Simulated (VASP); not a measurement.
# Cs2Pt3Se4 (Fmmm) in VASP: single point with PBE

Aim: the single point of Cs2Pt3Se4 with PBE.

Program: VASP 6.6.1. These are calculated values, not measurements. Logs are shortened: lines on timing, memory, paths and dates and some standing lists are left out, and cuts for length are marked.

## 1. The structure

It takes space group Fmmm (No. 69, orthorhombic). The conventional cell has a = 6.691 Å, b = 11.435 Å, c = 14.129 Å, α = 90.00°, β = 90.00°, γ = 90.00°. Cs (site symmetry mm2) is surrounded by 8 Se at 3.83 to 3.93 Å and 6 Pt at 3.90 to 3.93 Å and 1 Cs at 4.13 Å. Pt (site symmetry 2/m) has 4 Se at 2.48 Å as nearest neighbours. Pt (site symmetry mmm) has 4 Se at 2.48 Å as nearest neighbours. Se (site symmetry m) has 3 Pt at 2.48 Å as nearest neighbours.

The cell comes from a database or a generator and needn't be the stable form of this composition.

## 2. Single point, PBE

File INCAR:

```
ALGO = Fast
EDIFF = 1E-6
ENCUT = 520
GGA = PE
ISIF = 2
ISMEAR = 0
LASPH = T
LCHARG = F
LREAL = F
LWAVE = F
NBANDS = 46
NELM = 100
PREC = Accurate
SIGMA = 0.1
```

File KPOINTS:

```
k-points
0
Gamma
  4 4 4
```

File POSCAR:

```
Cs2Pt3Se4
1.0
    0.0000000000      5.7172713300      7.0645976100
    3.3453033000      0.0000000000      7.0645976100
    3.3453033000      5.7172713300      0.0000000000
Cs Pt Se
2 3 4
Direct
    0.6462636000      0.6462636000      0.3537364000
    0.3537364000      0.3537364000      0.6462636000
    0.5000000000      0.5000000000      0.0000000000
    0.0000000000      0.0000000000      0.0000000000
    0.0000000000      0.0000000000      0.5000000000
    0.0566572100      0.7213589500      0.2786410700
    0.7213589500      0.0566572100      0.9433428000
    0.9433428000      0.2786410700      0.7213589500
    0.2786410700      0.9433428000      0.0566572100
```

Potentials or basis: VASP PAW PBE potentials, release 64 (Cs_sv, Pt, Se).

Started as:

```
$ cat potpaw_PBE.64/Cs_sv/POTCAR potpaw_PBE.64/Pt/POTCAR potpaw_PBE.64/Se/POTCAR > POTCAR
$ mpirun -np 1 vasp_std > vasp.out
```

OUTCAR:

```text
EDIFF = 1E-6
   ENCUT = 520
   GGA = PE
   ISIF = 2
   ISMEAR = 0
   LASPH = T
   LREAL = F
   NELM = 100
   PREC = Accurate

 ion  position               nearest neighbor table
   1  0.646  0.646  0.354-
   2  0.354  0.354  0.646-
   3  0.500  0.500  0.000-   7 2.48   6 2.48   8 2.48   9 2.48   4 3.31   4 3.31   5 3.35   5 3.35

   4  0.000  0.000  0.000-   7 2.48   6 2.48   8 2.48   9 2.48   5 3.31   5 3.31   3 3.31   3 3.31

   5  0.000  0.000  0.500-   6 2.48   7 2.48   9 2.48   8 2.48   4 3.31   4 3.31   3 3.35   3 3.35

   6  0.057  0.721  0.279-   4 2.48   5 2.48   3 2.48
   7  0.721  0.057  0.943-   4 2.48   3 2.48   5 2.48
   8  0.943  0.279  0.721-   4 2.48   3 2.48   5 2.48
   9  0.279  0.943  0.057-   4 2.48   5 2.48   3 2.48

  LATTYP: Found a face centered orthorhombic cell.
 ALAT       =     6.6906066000
 B/A-ratio  =     1.7090442382
 C/A-ratio  =     2.1117958452

  Lattice vectors:

 A1 = (   0.0000000000,   5.7172713300,   7.0645976100)
 A2 = (   3.3453033000,   0.0000000000,   7.0645976100)
 A3 = (   3.3453033000,   5.7172713300,   0.0000000000)

Analysis of symmetry for initial positions (statically):
=====================================================================
 Subroutine PRICEL returns:
 Original cell was already a primitive cell.

 Routine SETGRP: Setting up the symmetry group for a
 face centered orthorhombic supercell.

 Subroutine GETGRP returns: Found  8 space group operations
 (whereof  8 operations were pure point group operations)
 out of a pool of  8 trial point group operations.

The static configuration has the point symmetry D_2h.

Analysis of symmetry for dynamics (positions and initial velocities):
=====================================================================
 Subroutine PRICEL returns:
 Original cell was already a primitive cell.

 Routine SETGRP: Setting up the symmetry group for a
 face centered orthorhombic supercell.

 Subroutine GETGRP returns: Found  8 space group operations
 (whereof  8 operations were pure point group operations)
 out of a pool of  8 trial point group operations.

The dynamic configuration has the point symmetry D_2h.

 Subroutine INISYM returns: Found  8 space group operations
 (whereof  8 operations are pure point group operations),
 and found     1 'primitive' translations

----------------------------------------------------------------------------------------

                                     Primitive cell

  volume of cell :     270.2351

  direct lattice vectors                    reciprocal lattice vectors
     0.000000000  5.717271330  7.064597610    -0.149463279  0.087454307  0.070775439
     3.345303300  0.000000000  7.064597610     0.149463279 -0.087454307  0.070775439
     3.345303300  5.717271330  0.000000000     0.149463279  0.087454307 -0.070775439

  length of vectors
     9.088219344  7.816622900  6.624065642     0.187074024  0.187074024  0.187074024

  position of ions in fractional coordinates (direct lattice)
     0.646263600  0.646263600  0.353736400
     0.353736400  0.353736400  0.646263600
     0.500000000  0.500000000  1.000000000
     0.000000000  0.000000000  0.000000000
     1.000000000  0.000000000  0.500000000
     0.056657210  0.721358950  0.278641070
     0.721358950  0.056657210  0.943342800
     0.943342800  0.278641070  0.721358950
     0.278641070  0.943342800  0.056657210

  ion indices of the primitive-cell ions
   primitive index   ion index
                 1           1
                 2           2
                 3           3
                 4           4
                 5           5
                 6           6
                 7           7
                 8           8
                 9           9

----------------------------------------------------------------------------------------

 KPOINTS: k-points

Automatic generation of k-mesh.
 Grid dimensions read from file:
 generate k-points for:    4    4    4

 Generating k-lattice:

  Cartesian coordinates                     Fractional coordinates (reciprocal lattice)
    -0.037365820  0.021863577  0.017693860     0.250000000  0.000000000 -0.000000000
     0.037365820 -0.021863577  0.017693860     0.000000000  0.250000000  0.000000000
     0.037365820  0.021863577 -0.017693860    -0.000000000  0.000000000  0.250000000

  Length of vectors
     0.046768506  0.046768506  0.046768506

  Shift w.r.t. Gamma in fractional coordinates (k-lattice)
     0.000000000  0.000000000  0.000000000

 Subroutine IBZKPT returns following result:
 ===========================================

 Found     18 irreducible k-points:

 Following reciprocal coordinates:
            Coordinates               Weight
  0.000000  0.000000  0.000000      1.000000
  0.250000 -0.000000 -0.000000      8.000000
  0.500000 -0.000000 -0.000000      4.000000
  0.250000  0.250000  0.000000      2.000000
  0.500000  0.250000 -0.000000      8.000000
 -0.250000  0.250000  0.000000      4.000000
[... 10 lines left out ...]
 -0.250000  0.250000  0.500000      2.000000
  0.000000  0.500000  0.500000      1.000000
   k-points           NKPTS =     18   k-points in BZ     NKDIM =     18   number of bands    NBANDS=     46
   number of dos      NEDOS =    301   number of ions     NIONS =      9
   total plane-waves  NPLWV = 210000
   dimension x,y,z NGX =    70 NGY =   60 NGZ =   50
   dimension x,y,z NGXF=   140 NGYF=  120 NGZF=  100
   ions per type =               2   3   4
   NGX,Y,Z   is equivalent  to a cutoff of  12.80, 12.76, 12.55 a.u.
   NGXF,Y,Z  is equivalent  to a cutoff of  25.61, 25.52, 25.10 a.u.
 SYSTEM =  unknown system
   PREC   = accura    normal or accurate (medium, high low for compatibility)
   ISTART =      0    job   : 0-new  1-cont  2-samecut
   ICHARG =      2    charge: 1-file 2-atom 10-const
   ISPIN  =      1    spin polarized calculation?
   LNONCOLLINEAR =      F non collinear calculations
   LSORBIT =      F    spin-orbit coupling
   LASPH  =      T    aspherical Exc in radial PAW
   ENCUT  =  520.0 eV  38.22 Ry    6.18 a.u.  16.90 14.53 12.32*2*pi/ulx,y,z
   NELM   =    100;   NELMIN=  2; NELMDL= -5     # of ELM steps
   EDIFF  = 0.1E-05   stopping-criterion for ELM
   LREAL  =      F    real-space projection
   EDIFFG = 0.1E-04   stopping-criterion for IOM
   NSW    =      0    number of steps for IOM
   IBRION =     -1    ionic relax: 0-MD 1-quasi-New 2-CG
   NFREE  =      0    steps in history (QN), initial steepest desc. (CG)
   ISIF   =      2    stress and relaxation
   ISYM   =      2    0-nonsym 1-usesym 2-fastsym
   POTIM  = 0.5000    time-step for ionic-motion
   TEBEG  =    0.0;   TEEND  =   0.0 temperature during run
   PSTRESS=    0.0 pullay stress
   NELECT =      72.0000    total number of electrons
   NUPDOWN=      -1.0000    fix difference up-down
   EMIN   =  10.00;   EMAX   =-10.00  energy-range for DOS
   EFERMI =   0.00;   METHOD = LEGACY
   ISMEAR =     0;   SIGMA  =   0.10  broadening in eV -4-tet -1-fermi 0-gaus
   EFERMI_NEDOS =   21; number of points for ismear=-14 and -15
   IALGO  =     68    algorithm
   IMIX   =      4    mixing-type and parameters
     AMIX     =   0.40;   BMIX     =  1.00
     AMIX_MAG =   1.60;   BMIX_MAG =  1.00
  volume/ion in A,a.u.               =      30.03       202.63
  Fermi-wavevector in a.u.,A,eV,Ry     =   1.053429  1.990691 15.098545  1.109712
  Thomas-Fermi vector in A             =   2.188550
   LORBIT       =      0    0 simple, 1 ext, 2 COOP (PROOUT), +10 PAW based schemes
   GGA     = PE    functional components
   LHFCALC =     F    Hartree Fock is set to
   AEXX    =    0.0000 exact exchange contribution
   IVDW    =     0    specifies the selected vdW correction
   LEPSILON=     F    determine dielectric tensor
   LRPA    =     F    only Hartree local field effects (RPA)
 non-spin polarized calculation
 RMM-DIIS sequential band-by-band and
 Gauss-broadening in eV      SIGMA  =   0.10
  energy-cutoff  :      520.00
  volume of cell :      270.24
 maximum number of plane-waves:      7314
 NGX is ok and might be reduce to    70
   NGX = 33   NGY = 29   NGZ = 25

 number of electron      71.9999999 magnetization

 Free energy of the ion-electron system (eV)
  ---------------------------------------------------
  ext. energy  EPLUGINS =         0.00000000
  ---------------------------------------------------
  free energy    TOTEN  =       -40.46645817 eV

  energy without entropy =      -40.46645817  energy(sigma->0) =      -40.46645817

 E-fermi :   3.6828     XC(G=0):  -8.9034

 val. band max:        3.2601054498   @ k =   0.0000   0.5000   0.5000
 cond. band min:       4.5581330165   @ k =   0.5000  -0.2500   0.2500
 fundamental gap:      1.2980275667
 Fermi energy:         3.6827678061

 k-point     1 :       0.0000    0.0000    0.0000
  band No.  band energies     occupation
      1     -18.5505      2.00000
      2     -18.4852      2.00000
      3     -10.9183      2.00000
      4      -9.7528      2.00000
      5      -9.6561      2.00000
      6      -9.4095      2.00000
[... 38 lines left out ...]
     45       7.9592      0.00000
     46       8.0211      0.00000

 k-point     2 :       0.2500   -0.0000   -0.0000
  band No.  band energies     occupation
      1     -18.5432      2.00000
      2     -18.4916      2.00000
      3     -10.7989      2.00000
      4      -9.9286      2.00000
      5      -9.6274      2.00000
      6      -9.4553      2.00000
[... 38 lines left out ...]
     45       7.9322      0.00000
     46       8.2545      0.00000

 k-point     3 :       0.5000   -0.0000   -0.0000
  band No.  band energies     occupation
      1     -18.5333      2.00000
      2     -18.5006      2.00000
      3     -10.5931      2.00000
      4     -10.1917      2.00000
      5      -9.5718      2.00000
      6      -9.5273      2.00000
[... 724 lines left out ...]
     45       7.8728      0.00000
     46       8.1099      0.00000

 k-point    18 :       0.0000    0.5000    0.5000
  band No.  band energies     occupation
      1     -18.5179      2.00000
      2     -18.5160      2.00000
      3     -10.5633      2.00000
      4     -10.2114      2.00000
      5      -9.5652      2.00000
      6      -9.5559      2.00000
[... 38 lines left out ...]
     45       7.9404      0.00000
     46       7.9571      0.00000

------------------------ aborting loop because EDIFF is reached ----------------------------------------

  FORCE on cell =-STRESS in cart. coord.  units (eV):
  Direction    XX          YY          ZZ          XY          YZ          ZX
  --------------------------------------------------------------------------------------
  -------------------------------------------------------------------------------------
  Total        2.4026038      2.3599593      2.0774906     -0.0000000      0.0000000      0.0000000
  in kB       14.2446246     13.9917927     12.3170844     -0.0000000      0.0000000      0.0000000
  external PRESSURE =      13.5178339 kB  Pullay stress =       0.0000000 kB

 VOLUME and BASIS-vectors are now :
 -----------------------------------------------------------------------------
  energy-cutoff  :      520.00
  volume of cell :      270.24
      direct lattice vectors                 reciprocal lattice vectors
     0.000000000  5.717271330  7.064597610    -0.149463279  0.087454307  0.070775439
     3.345303300  0.000000000  7.064597610     0.149463279 -0.087454307  0.070775439
     3.345303300  5.717271330  0.000000000     0.149463279  0.087454307 -0.070775439

 POSITION                                       TOTAL-FORCE (eV/Angst)
 -----------------------------------------------------------------------------------
      3.34530      5.71727      9.13118         0.000000      0.000000      0.025086
      3.34530      5.71727      4.99801         0.000000      0.000000     -0.025086
      1.67265      2.85864      7.06460         0.000000      0.000000      0.000000
      0.00000      0.00000      0.00000         0.000000      0.000000      0.000000
      1.67265      2.85864      0.00000        -0.000000      0.000000      0.000000
      3.34530      1.91699      5.49637         0.000000      0.002878     -0.178786
      3.34530      9.51755      5.49637         0.000000     -0.002878     -0.178786
      3.34530      9.51755      8.63282         0.000000     -0.002878      0.178786
      3.34530      1.91699      8.63282         0.000000      0.002878      0.178786
 -----------------------------------------------------------------------------------
    total drift:                               -0.000076     -0.000129     -0.000139

  FREE ENERGIE OF THE ION-ELECTRON SYSTEM (eV)
  ---------------------------------------------------
  free  energy   TOTEN  =       -40.4664581717 eV

  energy  without entropy=      -40.4664581717  energy(sigma->0) =      -40.46645817
```

Run time: 9 min. Hardware: 1 thread of Intel Xeon Platinum 8488C (Sapphire Rapids), shared host; peak memory 0.58 GiB.

Results:

| Item | Value |
| --- | --- |
| Free energy | -40.4665 eV |
| Pressure | 1.4 GPa |
| Largest force | 0.179 eV/Å |
| Band gap on the k mesh | 1.30 eV, indirect (least direct gap 1.40 eV) |

Forces on the atoms (eV/Å):
```
Cs   0.000  0.000  0.025
Cs   0.000  0.000 -0.025
Pt   0.000  0.000  0.000
Pt   0.000  0.000  0.000
Pt   0.000  0.000  0.000
Se   0.000  0.003 -0.179
Se   0.000 -0.003 -0.179
Se   0.000 -0.003  0.179
Se   0.000  0.003  0.179
```

Caveat: spin-orbit coupling is left out, which moves the levels of the heavy elements.
